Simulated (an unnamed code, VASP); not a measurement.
# GaP in two plane-wave programs, part 2 of 2

Wanted: the spread between two codes on one cell, functional and k mesh. The cell is taken from a series of runs on this material, whose earlier steps may have relaxed, scaled, displaced or heated it; both programs get it as it stands.

VASP 6.6.1 and the unnamed code.

So far: Set-up; the unnamed code: zone-centre phonons, r2SCAN.

## 3. VASP: zone-centre phonons, r2SCAN

Level of this step: r2SCAN; plane waves and PAW (Ga_d, P) (VASP).

The same cell, functional and mesh now go to VASP, with its own data sets.

Lines of VASP's logs that name or quote its potential files are left out.

INCAR reads:

```
SYSTEM = GaP
PREC = Accurate
ENCUT = 550
EDIFF = 1E-08
NELM = 120
ISMEAR = 0
SIGMA = 0.01
LREAL = .FALSE.
ALGO = Normal
METAGGA = R2SCAN
LASPH = .TRUE.
NBANDS = 15
LORBIT = 11
LWAVE = .FALSE.
LCHARG = .FALSE.
ISIF = 2
IBRION = 6
NFREE = 2
POTIM = 0.015
NSW = 1
GGA_COMPAT = .FALSE.
EFERMI = MIDGAP
LMIXTAU = .TRUE.
KPAR = 2
```

POSCAR reads:

```
GaP
1.0
    0.0000000000      2.7257521127      2.7257521127
    2.7257521127      0.0000000000      2.7257521127
    2.7257521127      2.7257521127      0.0000000000
Ga P
1 1
Direct
    0.0000000000      0.0000000000      0.0000000000
    0.2500000000      0.2500000000      0.2500000000
```

KPOINTS reads:

```
Automatic mesh
0
Gamma
8 8 8
0 0 0
```

The projector-augmented-wave data sets are Ga_d and P (PBE family, release 64).

Started as:

```sh
$ mpirun -np 2 vasp_std
```

Numbers of over 12 decimals in the logs are rounded to 6 here.

Log:

```text
[banner, memory and clock lines left out]
running    2 mpi-ranks, on    1 nodes
 distrk:  each k-point on    1 cores,    2 groups
 distr:  one band on    1 cores,    1 groups

 POSCAR found type information on POSCAR GaP
 POSCAR found :  2 types and       2 ions
|                                                                             |
|               ----> ADVICE to this user running VASP <----                  |
|                                                                             |
|     You enforced a specific xc type in the INCAR file but a different       |
|     [... a line on the potential file left out ...]
|     I HOPE YOU KNOW WHAT YOU ARE DOING!                                     |
|                                                                             |

 LDA part: xc-table for (None), standard interpolation
 POSCAR, INCAR and KPOINTS ok, starting setup
 FFT: planning ... GRIDC
 FFT: planning ... GRID_SOFT
 FFT: planning ... GRID
 WAVECAR not read
 entering main loop
       N       E                     dE             d eps       ncg     rms          rms(c)
DAV:   1     0.721851935659E+02    0.72185E+02   -0.95762E+03   886   0.184E+03
DAV:   2    -0.169209577455E+02   -0.89106E+02   -0.85465E+02   989   0.342E+02
DAV:   3    -0.236260370152E+02   -0.67051E+01   -0.66824E+01  1087   0.724E+01
DAV:   4    -0.237392110945E+02   -0.11317E+00   -0.11315E+00  1081   0.102E+01
DAV:   5    -0.237415105774E+02   -0.22995E-02   -0.22994E-02  1147   0.130E+00    0.482E+00
DAV:   6    -0.214295272890E+02    0.23120E+01   -0.63572E-01  1136   0.166E+01    0.317E+00
DAV:   7    -0.215920011012E+02   -0.16247E+00   -0.37780E-01  1059   0.679E+00    0.149E+00
DAV:   8    -0.214382157694E+02    0.15379E+00   -0.11484E-01   912   0.426E+00    0.999E-01
DAV:   9    -0.214440065878E+02   -0.57908E-02   -0.19213E-01   877   0.424E+00    0.250E-01
DAV:  10    -0.214576795440E+02   -0.13673E-01   -0.14695E-01   870   0.353E+00    0.125E-01
DAV:  11    -0.214625674661E+02   -0.48879E-02   -0.54093E-03  1066   0.550E-01    0.502E-02
DAV:  12    -0.214619036688E+02    0.66380E-03   -0.43649E-04  1045   0.175E-01    0.596E-02
DAV:  13    -0.214629825253E+02   -0.10789E-02   -0.78537E-04   926   0.295E-01    0.231E-02
DAV:  14    -0.214629930226E+02   -0.10497E-04   -0.25892E-05  1136   0.438E-02    0.296E-02
DAV:  15    -0.214629971557E+02   -0.41331E-05   -0.79221E-06   968   0.304E-02    0.225E-02
DAV:  16    -0.214630060228E+02   -0.88671E-05   -0.32060E-06   982   0.235E-02    0.211E-03
DAV:  17    -0.214630057614E+02    0.26145E-06   -0.48607E-07  1052   0.728E-03    0.238E-03
DAV:  18    -0.214630052549E+02    0.50647E-06   -0.40860E-07   975   0.658E-03    0.528E-04
DAV:  19    -0.214630047498E+02    0.50514E-06   -0.68434E-08   961   0.282E-03    0.684E-04
DAV:  20    -0.214630048978E+02   -0.14807E-06   -0.17679E-08   966   0.143E-03    0.109E-04
DAV:  21    -0.214630048720E+02    0.25828E-07   -0.48435E-09   666   0.600E-04    0.780E-05
DAV:  22    -0.214630048514E+02    0.20624E-07   -0.13679E-09   519   0.396E-04    0.324E-05
DAV:  23    -0.214630048462E+02    0.51577E-08   -0.31078E-10   477   0.173E-04
   1 F= -.21463005E+02 E0= -.21463005E+02  d E =0.000000E+00
[...]
2 F= -.21461839E+02 E0= -.21461839E+02  d E =0.000000E+00
[...]
3 F= -.21461839E+02 E0= -.21461839E+02  d E =0.000000E+00
[...]
4 F= -.21461854E+02 E0= -.21461854E+02  d E =0.000000E+00
 Finite differences progress:
  Degree of freedom:   2/  2
  Displacement:        1/  2
  Total:               3/  4
 bond charge predicted
       N       E                     dE             d eps       ncg     rms          rms(c)
DAV:   1    -0.214589367532E+02    0.29173E-02   -0.27029E-01  2850   0.235E+00    0.173E-01
DAV:   2    -0.214617655150E+02   -0.28288E-02   -0.21905E-02  3792   0.966E-01    0.969E-02
DAV:   3    -0.214617895937E+02   -0.24079E-04   -0.41922E-04  3173   0.205E-01    0.368E-02
DAV:   4    -0.214618341735E+02   -0.44580E-04   -0.18895E-04  3522   0.125E-01    0.137E-02
DAV:   5    -0.214618216655E+02    0.12508E-04   -0.86992E-05  3025   0.758E-02    0.481E-03
DAV:   6    -0.214618486227E+02   -0.26957E-04   -0.49360E-05  3039   0.503E-02    0.480E-03
DAV:   7    -0.214618538429E+02   -0.52202E-05   -0.44362E-06  3151   0.136E-02    0.166E-03
DAV:   8    -0.214618541778E+02   -0.33484E-06   -0.43159E-07  3508   0.595E-03    0.508E-04
DAV:   9    -0.214618539498E+02    0.22796E-06   -0.11974E-07  3522   0.321E-03    0.402E-04
DAV:  10    -0.214618540287E+02   -0.78879E-07   -0.11100E-08  3211   0.997E-04    0.229E-04
DAV:  11    -0.214618539927E+02    0.35952E-07   -0.26751E-09  2027   0.446E-04    0.758E-05
DAV:  12    -0.214618540291E+02   -0.36390E-07   -0.12702E-09  1747   0.345E-04    0.553E-05
DAV:  13    -0.214618540276E+02    0.15671E-08   -0.25443E-10  1656   0.133E-04
   5 F= -.21461854E+02 E0= -.21461854E+02  d E =0.000000E+00
 Finite differences progress:
  Degree of freedom:   2/  2
  Displacement:        2/  2
  Total:               4/  4
```

Hardware: 2 MPI ranks of Intel Xeon 6975P-C (Granite Rapids), shared host.

Parts of OUTCAR (step 3):

```text
ion  position               nearest neighbor table
   1  0.000  0.000  0.000-   2 2.36   2 2.36   2 2.36   2 2.36
   2  0.250  0.250  0.250-   1 2.36   1 2.36   1 2.36   1 2.36

  LATTYP: Found a face centered cubic cell.
 ALAT       =     5.4515042254

 Subroutine GETGRP returns: Found 24 space group operations
 (whereof 24 operations were pure point group operations)

The static configuration has the point symmetry T_d .

 Found     29 irreducible k-points:

   k-points           NKPTS =     29   k-points in BZ     NKDIM =     29   number of bands    NBANDS=     15

   dimension x,y,z NGX =    30 NGY =   30 NGZ =   30
   dimension x,y,z NGXF=    60 NGYF=   60 NGZF=   60

   ENCUT  =  550.0 eV  40.42 Ry    6.36 a.u.   7.37  7.37  7.37*2*pi/ulx,y,z

   NELECT =      18.0000    total number of electrons

 k-points in reciprocal lattice and weights: Automatic mesh
   0.00000000  0.00000000  0.00000000       0.002
   0.12500000  0.00000000  0.00000000       0.016
   0.25000000  0.00000000  0.00000000       0.016
   0.37500000  0.00000000  0.00000000       0.016
   0.50000000  0.00000000  0.00000000       0.008
   0.12500000  0.12500000  0.00000000       0.012
   0.25000000  0.12500000  0.00000000       0.047
   0.37500000  0.12500000  0.00000000       0.047
   0.50000000  0.12500000  0.00000000       0.047
[...]
-0.37500000  0.50000000  0.12500000       0.023
  -0.25000000  0.50000000  0.25000000       0.012

 average (electrostatic) potential at core
       1 -70.1903       2 -86.4625

 E-fermi :   5.4304

 k-point     1 :       0.0000    0.0000    0.0000
  band No.  band energies     occupation
    ...
      5     -10.4191      2.00000
      6      -8.5608      2.00000
      7       4.4083      2.00000
      8       4.4569      2.00000
      9       4.5032      2.00000
     10       6.7954      0.00000
     11       8.6211      0.00000
     12       8.6469      0.00000
     13       8.6751      0.00000
     14      13.9155      0.00000
    ...

 k-point     2 :       0.1250    0.0000    0.0000
  band No.  band energies     occupation
    ...
      5     -10.4191      2.00000
      6      -8.3471      2.00000
      7       2.8053      2.00000
      8       4.1999      2.00000
      9       4.2619      2.00000
     10       7.3487      0.00000
     11       8.9883      0.00000
     12       9.0323      0.00000
     13       9.3203      0.00000
     14      14.0947      0.00000
    ...

 k-point     3 :       0.2500    0.0000    0.0000
  band No.  band energies     occupation
    ...
      5     -10.4178      2.00000
      6      -7.7437      2.00000
      7       0.4666      2.00000
      8       3.7427      2.00000
      9       3.8066      2.00000
     10       7.0132      0.00000
     11       9.5161      0.00000
     12       9.5902      0.00000
     13      11.3337      0.00000
     14      13.9010      0.00000
    ...

  Total       -0.0188704     -0.0163001     -0.0163001      0.0000000      0.1103448      0.0000000
  in kB       -0.7464536     -0.6447797     -0.6447797      0.0000000      4.3648899      0.0000000
  external PRESSURE =      -0.6786710 kB  Pullay stress =       0.0000000 kB

  energy-cutoff  :      550.00
  volume of cell :       40.50
      direct lattice vectors                 reciprocal lattice vectors
     0.000000000  2.725752113  2.725752113    -0.183435609  0.183435609  0.183435609
     2.725752113  0.000000000  2.725752113     0.183435609 -0.183435609  0.183435609
     2.725752113  2.725752113  0.000000000     0.183435609  0.183435609 -0.183435609

 POSITION                                       TOTAL-FORCE (eV/Angst)
 -----------------------------------------------------------------------------------
      0.00000      0.00000      0.00000        -0.153235      0.000000      0.000000
      1.34788      1.36288      1.36288         0.153235     -0.000000     -0.000000
 -----------------------------------------------------------------------------------
    total drift:                                0.000188     -0.000002     -0.000002

  FREE ENERGIE OF THE ION-ELECTRON SYSTEM (eV)
  ---------------------------------------------------
  free  energy   TOTEN  =       -21.4618540276 eV

  energy  without entropy=      -21.4618540276  energy(sigma->0) =      -21.46185403

 Eigenvectors and eigenvalues of the dynamical matrix
 ----------------------------------------------------

   1 f  =   10.805103 THz    67.890464 2PiTHz  360.419439 cm-1    44.686295 meV
             X         Y         Z           dx          dy          dz
      0.000000  0.000000  0.000000     0.000000    0.556395    0.000000
      1.362876  1.362876  1.362876     0.000000   -0.830918    0.000000

   2 f  =   10.805103 THz    67.890464 2PiTHz  360.419439 cm-1    44.686295 meV
             X         Y         Z           dx          dy          dz
      0.000000  0.000000  0.000000     0.556395   -0.000000   -0.000000
      1.362876  1.362876  1.362876    -0.830918   -0.000000    0.000000

   3 f  =   10.805103 THz    67.890464 2PiTHz  360.419439 cm-1    44.686295 meV
             X         Y         Z           dx          dy          dz
      0.000000  0.000000  0.000000     0.000000    0.000000   -0.556395
      1.362876  1.362876  1.362876     0.000000    0.000000    0.830918

   4 f/i=    0.023153 THz     0.145472 2PiTHz    0.772288 cm-1     0.095751 meV
             X         Y         Z           dx          dy          dz
      0.000000  0.000000  0.000000    -0.714255   -0.416750    0.081142
      1.362876  1.362876  1.362876    -0.478276   -0.279062    0.054334

   5 f/i=    0.023153 THz     0.145472 2PiTHz    0.772288 cm-1     0.095751 meV
             X         Y         Z           dx          dy          dz
      0.000000  0.000000  0.000000     0.424472   -0.697407    0.154506
      1.362876  1.362876  1.362876     0.284233   -0.466994    0.103459

   6 f/i=    0.023153 THz     0.145472 2PiTHz    0.772288 cm-1     0.095751 meV
             X         Y         Z           dx          dy          dz
      0.000000  0.000000  0.000000     0.009388   -0.174264   -0.812384
      1.362876  1.362876  1.362876     0.006287   -0.116690   -0.543985

 ELASTIC MODULI CONTR FROM IONIC RELAXATION (kBar)
 Direction    XX          YY          ZZ          XY          YZ          ZX
 --------------------------------------------------------------------------------
 XX          -0.0000     -0.0000     -0.0000     -0.0000     -0.0000      0.0000
 YY          -0.0000     -0.0000     -0.0000     -0.0000     -0.0000      0.0000
 ZZ          -0.0000     -0.0000     -0.0000     -0.0000     -0.0000      0.0000
 XY          -0.0000     -0.0000     -0.0000   -205.1506      0.0000      0.0000
 YZ          -0.0000     -0.0000     -0.0000      0.0000   -205.1506      0.0000
 ZX           0.0000      0.0000      0.0000      0.0000      0.0000   -205.1506
 --------------------------------------------------------------------------------

 total charge
# of ion       s       p       d       tot
------------------------------------------
    1        0.832   0.846  10.017  11.695
    2        1.009   1.541   0.000   2.550
--------------------------------------------------
tot          1.840   2.387  10.017  14.245

[... 3 further parts left out ...]
```

CONTCAR:

```
GaP
   1.00000000000000
     0.0000000000000000    2.7257521127000000    2.7257521127000000
     2.7257521127000000    0.0000000000000000    2.7257521127000000
     2.7257521127000000    2.7257521127000000    0.0000000000000000
  Ga              P
     1     1
Direct
     0.0000000000000000    0.0000000000000000    0.0000000000000000
     0.2527515341417348    0.2472484658582652    0.2472484658582652
```

Levels, forces or a CONTCAR printed for this step are those of its last displaced cell, not of the structure at rest.

## 4. Comparison

Known differences besides the potentials themselves: VASP keeps PBE cores, the unnamed code makes them for the functional; fixed occupations in the unnamed code, narrow Gaussian smearing in VASP; VASP's run holds the zone centre alone; the cutoff is 500 eV in the unnamed code and 550 eV in VASP; VASP uses finite displacements, the unnamed code perturbation theory. Total energies have different zeros and are not compared.

Compared:

| quantity | unnamed code | VASP | difference |
| --- | --- | --- | --- |
| optical mode 1 to 3 (cm⁻¹) | 359.7 | 360.4 | -0.21 % |

Modes are paired by rising frequency, not by their patterns, so a pair may set unlike modes beside each other; they are those without the splitting of longitudinal modes.

## 5. Outcome

```json
{
  "r.m.s. difference of the optical zone-centre modes, each program's sorted by frequency (zone-centre phonons, r2SCAN)": "0.76 cm⁻¹"
}
```

In words: The r.m.s. difference of the optical zone-centre modes, each program's sorted by frequency is 0.76 cm⁻¹ (zone-centre phonons, r2SCAN). Such differences can come from data sets, numerical settings and the points named under the comparisons, not from the functional's error against experiment.

[Lines on the potential files, build, host, timing and source positions are cut from VASP's logs without a mark.]

[Logs are printed without paths, hosts, clocks, repeated set-up lines and the standing remarks that a program may print on its own settings, such as how far it seeks lower states.]

[Hosts, paths, dates, database ids (printed as entryN), source tags and the programs' standing remarks are cut or masked in the printed files.]

[VASP runs that did not converge can be left out without a line of their own.]
